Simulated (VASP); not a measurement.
# SnI8 in VASP: work function with PBE

Aim: the work function of SnI8 with PBE.

Everything below comes from runs of VASP 6.6.1. Logs are shortened: lines on timing, memory, paths and dates and some standing lists are left out, and cuts for length are marked.

**1. The cell of the first run**

The cell holds a slab with vacuum, 9 atoms: a = 6.120 Å, b = 6.120 Å, c = 24.180 Å, α = 90.00°, β = 90.00°, γ = 90.00°.

**2. Work function, PBE (the (1 0 0) slab of SnI4, cut from the database cell, not relaxed)**

The input, INCAR:

```
PREC = Accurate ; ENCUT = 520
EDIFF = 1E-7 ; ISMEAR = 0
SIGMA = 0.05 ; LREAL = False
LASPH = True ; NELM = 100
ALGO = Normal ; ISIF = 2
LWAVE = False ; LCHARG = True
LDIPOL = True ; IDIPOL = 3
DIPOL = 0.5 0.5 0.500 ; GGA = PE
LELF = True ; LVHAR = True
LVACPOTAV = True
```

The input, KPOINTS:

```
regular mesh
0
Gamma
  5 5 1
```

The input, POSCAR:

```
SnI8
1.0
    6.1200000000      0.0000000000      0.0000000000
    0.0000000000      6.1200000000      0.0000000000
    0.0000000000      0.0000000000     24.1800000000
I Sn
8 1
Direct
    0.7500000000      0.7500000000      0.3101736973
    0.2500000000      0.2500000000      0.3101736973
    0.2500000000      0.7500000000      0.4367245658
    0.7500000000      0.2500000000      0.4367245658
    0.7500000000      0.7500000000      0.5632754342
    0.2500000000      0.2500000000      0.5632754342
    0.2500000000      0.7500000000      0.6898263027
    0.7500000000      0.2500000000      0.6898263027
    0.0000000000      0.0000000000      0.5000000000
```

Potentials or basis: VASP PAW PBE potentials, release 64 (I, Sn_d).

Command:

```console
> cat potpaw_PBE.64/I/POTCAR potpaw_PBE.64/Sn_d/POTCAR > POTCAR
> mpirun -np 1 vasp_std > vasp.out
```

OUTCAR:

```text
PREC = Accurate
   ENCUT = 520
   EDIFF = 1E-7
   ISMEAR = 0
   LREAL = False
   LASPH = True
   NELM = 100
   ISIF = 2
   GGA = PE

 ion  position               nearest neighbor table
   1  0.750  0.750  0.310-
   2  0.250  0.250  0.310-
   3  0.250  0.750  0.437-   9 2.65
   4  0.750  0.250  0.437-   9 2.65
   5  0.750  0.750  0.563-   9 2.65
   6  0.250  0.250  0.563-   9 2.65
   7  0.250  0.750  0.690-
   8  0.750  0.250  0.690-
   9  0.000  0.000  0.500-   3 2.65   4 2.65   5 2.65   6 2.65

  LATTYP: Found a simple tetragonal cell.
 ALAT       =     6.1200000000
 C/A-ratio  =     3.9509803922

  Lattice vectors:

 A1 = (   6.1200000000,   0.0000000000,   0.0000000000)
 A2 = (   0.0000000000,   6.1200000000,   0.0000000000)
 A3 = (   0.0000000000,   0.0000000000,  24.1800000000)

Analysis of symmetry for initial positions (statically):
=====================================================================
 Subroutine PRICEL returns:
 Original cell was already a primitive cell.

 Routine SETGRP: Setting up the symmetry group for a
 simple tetragonal supercell.

 Subroutine GETGRP returns: Found  8 space group operations
 (whereof  8 operations were pure point group operations)
 out of a pool of 16 trial point group operations.

The static configuration has the point symmetry D_2d.

Analysis of symmetry for dynamics (positions and initial velocities):
=====================================================================
 Subroutine PRICEL returns:
 Original cell was already a primitive cell.

 Routine SETGRP: Setting up the symmetry group for a
 simple tetragonal supercell.

 Subroutine GETGRP returns: Found  8 space group operations
 (whereof  8 operations were pure point group operations)
 out of a pool of 16 trial point group operations.

The dynamic configuration has the point symmetry D_2d.

 Subroutine INISYM returns: Found  8 space group operations
 (whereof  8 operations are pure point group operations),
 and found     1 'primitive' translations

----------------------------------------------------------------------------------------

                                     Primitive cell

  volume of cell :     905.6474

  direct lattice vectors                    reciprocal lattice vectors
     6.120000000  0.000000000  0.000000000     0.163398693  0.000000000  0.000000000
     0.000000000  6.120000000  0.000000000     0.000000000  0.163398693  0.000000000
     0.000000000  0.000000000 24.180000000     0.000000000  0.000000000  0.041356493

  length of vectors
     6.120000000  6.120000000 24.180000000     0.163398693  0.163398693  0.041356493

  position of ions in fractional coordinates (direct lattice)
     0.750000000  0.750000000  0.310173697
     0.250000000  0.250000000  0.310173697
     0.250000000  0.750000000  0.436724566
     0.750000000  0.250000000  0.436724566
     0.750000000  0.750000000  0.563275434
     0.250000000  0.250000000  0.563275434
     0.250000000  0.750000000  0.689826303
     0.750000000  0.250000000  0.689826303
     0.000000000  0.000000000  0.500000000

  ion indices of the primitive-cell ions
   primitive index   ion index
                 1           1
                 2           2
                 3           3
                 4           4
                 5           5
                 6           6
                 7           7
                 8           8
                 9           9

----------------------------------------------------------------------------------------

 KPOINTS: regular mesh

Automatic generation of k-mesh.
 Grid dimensions read from file:
 generate k-points for:    5    5    1

 Generating k-lattice:

  Cartesian coordinates                     Fractional coordinates (reciprocal lattice)
     0.032679739  0.000000000  0.000000000     0.200000000  0.000000000  0.000000000
     0.000000000  0.032679739  0.000000000     0.000000000  0.200000000  0.000000000
     0.000000000  0.000000000  0.041356493     0.000000000  0.000000000  1.000000000

  Length of vectors
     0.032679739  0.032679739  0.041356493

  Shift w.r.t. Gamma in fractional coordinates (k-lattice)
     0.000000000  0.000000000  0.000000000

 Subroutine IBZKPT returns following result:
 ===========================================

 Found      6 irreducible k-points:

 Following reciprocal coordinates:
            Coordinates               Weight
  0.000000  0.000000  0.000000      1.000000
  0.200000  0.000000  0.000000      4.000000
  0.400000  0.000000  0.000000      4.000000
  0.200000  0.200000  0.000000      4.000000
  0.400000  0.200000  0.000000      8.000000
  0.400000  0.400000  0.000000      4.000000
   k-points           NKPTS =      6   k-points in BZ     NKDIM =      6   number of bands    NBANDS=     42
   number of dos      NEDOS =    301   number of ions     NIONS =      9
   total plane-waves  NPLWV = 414720
   dimension x,y,z NGX =    48 NGY =   48 NGZ =  180
   dimension x,y,z NGXF=    96 NGYF=   96 NGZF=  360
   ions per type =               8   1
   NGX,Y,Z   is equivalent  to a cutoff of  13.04, 13.04, 12.38 a.u.
   NGXF,Y,Z  is equivalent  to a cutoff of  26.08, 26.08, 24.75 a.u.
 SYSTEM =  unknown system
   PREC   = accura    normal or accurate (medium, high low for compatibility)
   ISTART =      0    job   : 0-new  1-cont  2-samecut
   ICHARG =      2    charge: 1-file 2-atom 10-const
   ISPIN  =      1    spin polarized calculation?
   LNONCOLLINEAR =      F non collinear calculations
   LSORBIT =      F    spin-orbit coupling
   LASPH  =      T    aspherical Exc in radial PAW
   ENCUT  =  520.0 eV  38.22 Ry    6.18 a.u.  11.38 11.38 44.96*2*pi/ulx,y,z
   NELM   =    100;   NELMIN=  2; NELMDL= -5     # of ELM steps
   EDIFF  = 0.1E-06   stopping-criterion for ELM
   LREAL  =      F    real-space projection
   EDIFFG = 0.1E-05   stopping-criterion for IOM
   NSW    =      0    number of steps for IOM
   IBRION =     -1    ionic relax: 0-MD 1-quasi-New 2-CG
   NFREE  =      0    steps in history (QN), initial steepest desc. (CG)
   ISIF   =      2    stress and relaxation
   ISYM   =      2    0-nonsym 1-usesym 2-fastsym
   POTIM  = 0.5000    time-step for ionic-motion
   TEBEG  =    0.0;   TEEND  =   0.0 temperature during run
   PSTRESS=    0.0 pullay stress
   NELECT =      70.0000    total number of electrons
   NUPDOWN=      -1.0000    fix difference up-down
   EMIN   =  10.00;   EMAX   =-10.00  energy-range for DOS
   EFERMI =   0.00;   METHOD = LEGACY
   ISMEAR =     0;   SIGMA  =   0.05  broadening in eV -4-tet -1-fermi 0-gaus
   EFERMI_NEDOS =   21; number of points for ismear=-14 and -15
   IALGO  =     38    algorithm
   IMIX   =      4    mixing-type and parameters
     AMIX     =   0.40;   BMIX     =  1.00
     AMIX_MAG =   1.60;   BMIX_MAG =  1.00
  volume/ion in A,a.u.               =     100.63       679.07
  Fermi-wavevector in a.u.,A,eV,Ry     =   0.697356  1.317812  6.616584  0.486305
  Thomas-Fermi vector in A             =   1.780661
   LORBIT       =      0    0 simple, 1 ext, 2 COOP (PROOUT), +10 PAW based schemes
   GGA     = PE    functional components
   LHFCALC =     F    Hartree Fock is set to
   AEXX    =    0.0000 exact exchange contribution
   IVDW    =     0    specifies the selected vdW correction
   LEPSILON=     F    determine dielectric tensor
   LRPA    =     F    only Hartree local field effects (RPA)
 non-spin polarized calculation
 Gauss-broadening in eV      SIGMA  =   0.05
  energy-cutoff  :      520.00
  volume of cell :      905.65
 maximum number of plane-waves:     24431
 NGX is ok and might be reduce to    48
   NGX = 23   NGY = 23   NGZ = 89

 dipolmoment           0.000000      0.000000      0.000000 electrons x Angstroem

 number of electron      70.0000014 magnetization

 dipolmoment           0.000000      0.000000     -0.000000 electrons x Angstroem

 Free energy of the ion-electron system (eV)
  ---------------------------------------------------
  ext. energy  EPLUGINS =         0.00000000
  ---------------------------------------------------
  free energy    TOTEN  =       -13.85783244 eV

  energy without entropy =      -13.82843978  energy(sigma->0) =      -13.84313611

 E-fermi :  -3.1556     XC(G=0):  -4.0685

 val. band max:       -3.1898013700   @ k =   0.2000   0.2000   0.0000
 cond. band min:      -3.1389655153   @ k =   0.2000   0.0000   0.0000
 fundamental gap:      0.0508358547
 Fermi energy:        -3.1555990241

 k-point     1 :       0.0000    0.0000    0.0000
  band No.  band energies     occupation
      1     -24.5860      2.00000
      2     -24.5860      2.00000
      3     -24.5843      2.00000
      4     -24.5122      2.00000
      5     -24.5097      2.00000
      6     -15.5218      2.00000
[... 34 lines left out ...]
     41       1.1129      0.00000
     42       2.3695      0.00000

 k-point     2 :       0.2000    0.0000    0.0000
  band No.  band energies     occupation
      1     -24.5861      2.00000
      2     -24.5860      2.00000
      3     -24.5843      2.00000
      4     -24.5122      2.00000
      5     -24.5096      2.00000
      6     -15.4806      2.00000
[... 34 lines left out ...]
     41       1.2471      0.00000
     42       2.7095      0.00000

 k-point     3 :       0.4000    0.0000    0.0000
  band No.  band energies     occupation
      1     -24.5861      2.00000
      2     -24.5860      2.00000
      3     -24.5843      2.00000
      4     -24.5122      2.00000
      5     -24.5096      2.00000
      6     -15.4000      2.00000
[... 34 lines left out ...]
     41       1.6635      0.00000
     42       3.3709      0.00000

 k-point     4 :       0.2000    0.2000    0.0000
  band No.  band energies     occupation
      1     -24.5861      2.00000
      2     -24.5861      2.00000
      3     -24.5843      2.00000
      4     -24.5122      2.00000
      5     -24.5096      2.00000
      6     -15.4441      2.00000
[... 34 lines left out ...]
     41       1.3356      0.00000
     42       2.9377      0.00000

 k-point     5 :       0.4000    0.2000    0.0000
  band No.  band energies     occupation
      1     -24.5861      2.00000
      2     -24.5861      2.00000
      3     -24.5844      2.00000
      4     -24.5122      2.00000
      5     -24.5095      2.00000
      6     -15.3742      2.00000
[... 34 lines left out ...]
     41       1.5728      0.00000
     42       3.4979      0.00000

 k-point     6 :       0.4000    0.4000    0.0000
  band No.  band energies     occupation
      1     -24.5861      2.00000
      2     -24.5861      2.00000
      3     -24.5844      2.00000
      4     -24.5121      2.00000
      5     -24.5095      2.00000
      6     -15.3278      2.00000
[... 34 lines left out ...]
     41       1.5625      0.00000
     42       3.4816      0.00000

------------------------ aborting loop because EDIFF is reached ----------------------------------------

  FORCE on cell =-STRESS in cart. coord.  units (eV):
  Direction    XX          YY          ZZ          XY          YZ          ZX
  --------------------------------------------------------------------------------------
  -------------------------------------------------------------------------------------
  Total       -2.0591943     -2.0591943      2.4423394      0.0000000      0.0000000      0.0000000
  in kB       -3.6429127     -3.6429127      4.3207333      0.0000000      0.0000000      0.0000000
  external PRESSURE =      -0.9883641 kB  Pullay stress =       0.0000000 kB

 VOLUME and BASIS-vectors are now :
 -----------------------------------------------------------------------------
  energy-cutoff  :      520.00
  volume of cell :      905.65
      direct lattice vectors                 reciprocal lattice vectors
     6.120000000  0.000000000  0.000000000     0.163398693  0.000000000  0.000000000
     0.000000000  6.120000000  0.000000000     0.000000000  0.163398693  0.000000000
     0.000000000  0.000000000 24.180000000     0.000000000  0.000000000  0.041356493

 POSITION                                       TOTAL-FORCE (eV/Angst)
 -----------------------------------------------------------------------------------
      4.59000      4.59000      7.50000        -0.034831     -0.034831      0.017003
      1.53000      1.53000      7.50000         0.034831      0.034831      0.017003
      1.53000      4.59000     10.56000         0.342162     -0.342162     -0.451503
      4.59000      1.53000     10.56000        -0.342162      0.342162     -0.451503
      4.59000      4.59000     13.62000        -0.342162     -0.342162      0.451503
      1.53000      1.53000     13.62000         0.342162      0.342162      0.451503
      1.53000      4.59000     16.68000         0.034831     -0.034831     -0.017003
      4.59000      1.53000     16.68000        -0.034831      0.034831     -0.017003
      0.00000      0.00000     12.09000        -0.000000     -0.000000     -0.000000
 -----------------------------------------------------------------------------------
    total drift:                               -0.000000      0.000000     -0.000000

  FREE ENERGIE OF THE ION-ELECTRON SYSTEM (eV)
  ---------------------------------------------------
  free  energy   TOTEN  =       -13.8578324408 eV

  energy  without entropy=      -13.8284397831  energy(sigma->0) =      -13.84313611

 vacuum level on the upper side and lower side of the slab         3.785         3.785
```

Wall time 4.4 min (1 thread of Intel Xeon 6975P-C (Granite Rapids), shared host); peak memory 0.86 GiB.

What came out:

```yaml
Free_energy: -13.8578 eV
Largest_force: 0.662 eV/Å
Band_gap_on_the_k_mesh: none (metal or under the smearing width)
Work_function_of_the_upper_face: 6.94 eV
Work_function_of_the_lower_face: 6.94 eV
```

Forces on the atoms (eV/Å):
```
I   -0.035 -0.035  0.017
I    0.035  0.035  0.017
I    0.342 -0.342 -0.452
I   -0.342  0.342 -0.452
I   -0.342 -0.342  0.452
I    0.342  0.342  0.452
I    0.035 -0.035 -0.017
I   -0.035  0.035 -0.017
Sn   0.000  0.000  0.000
```
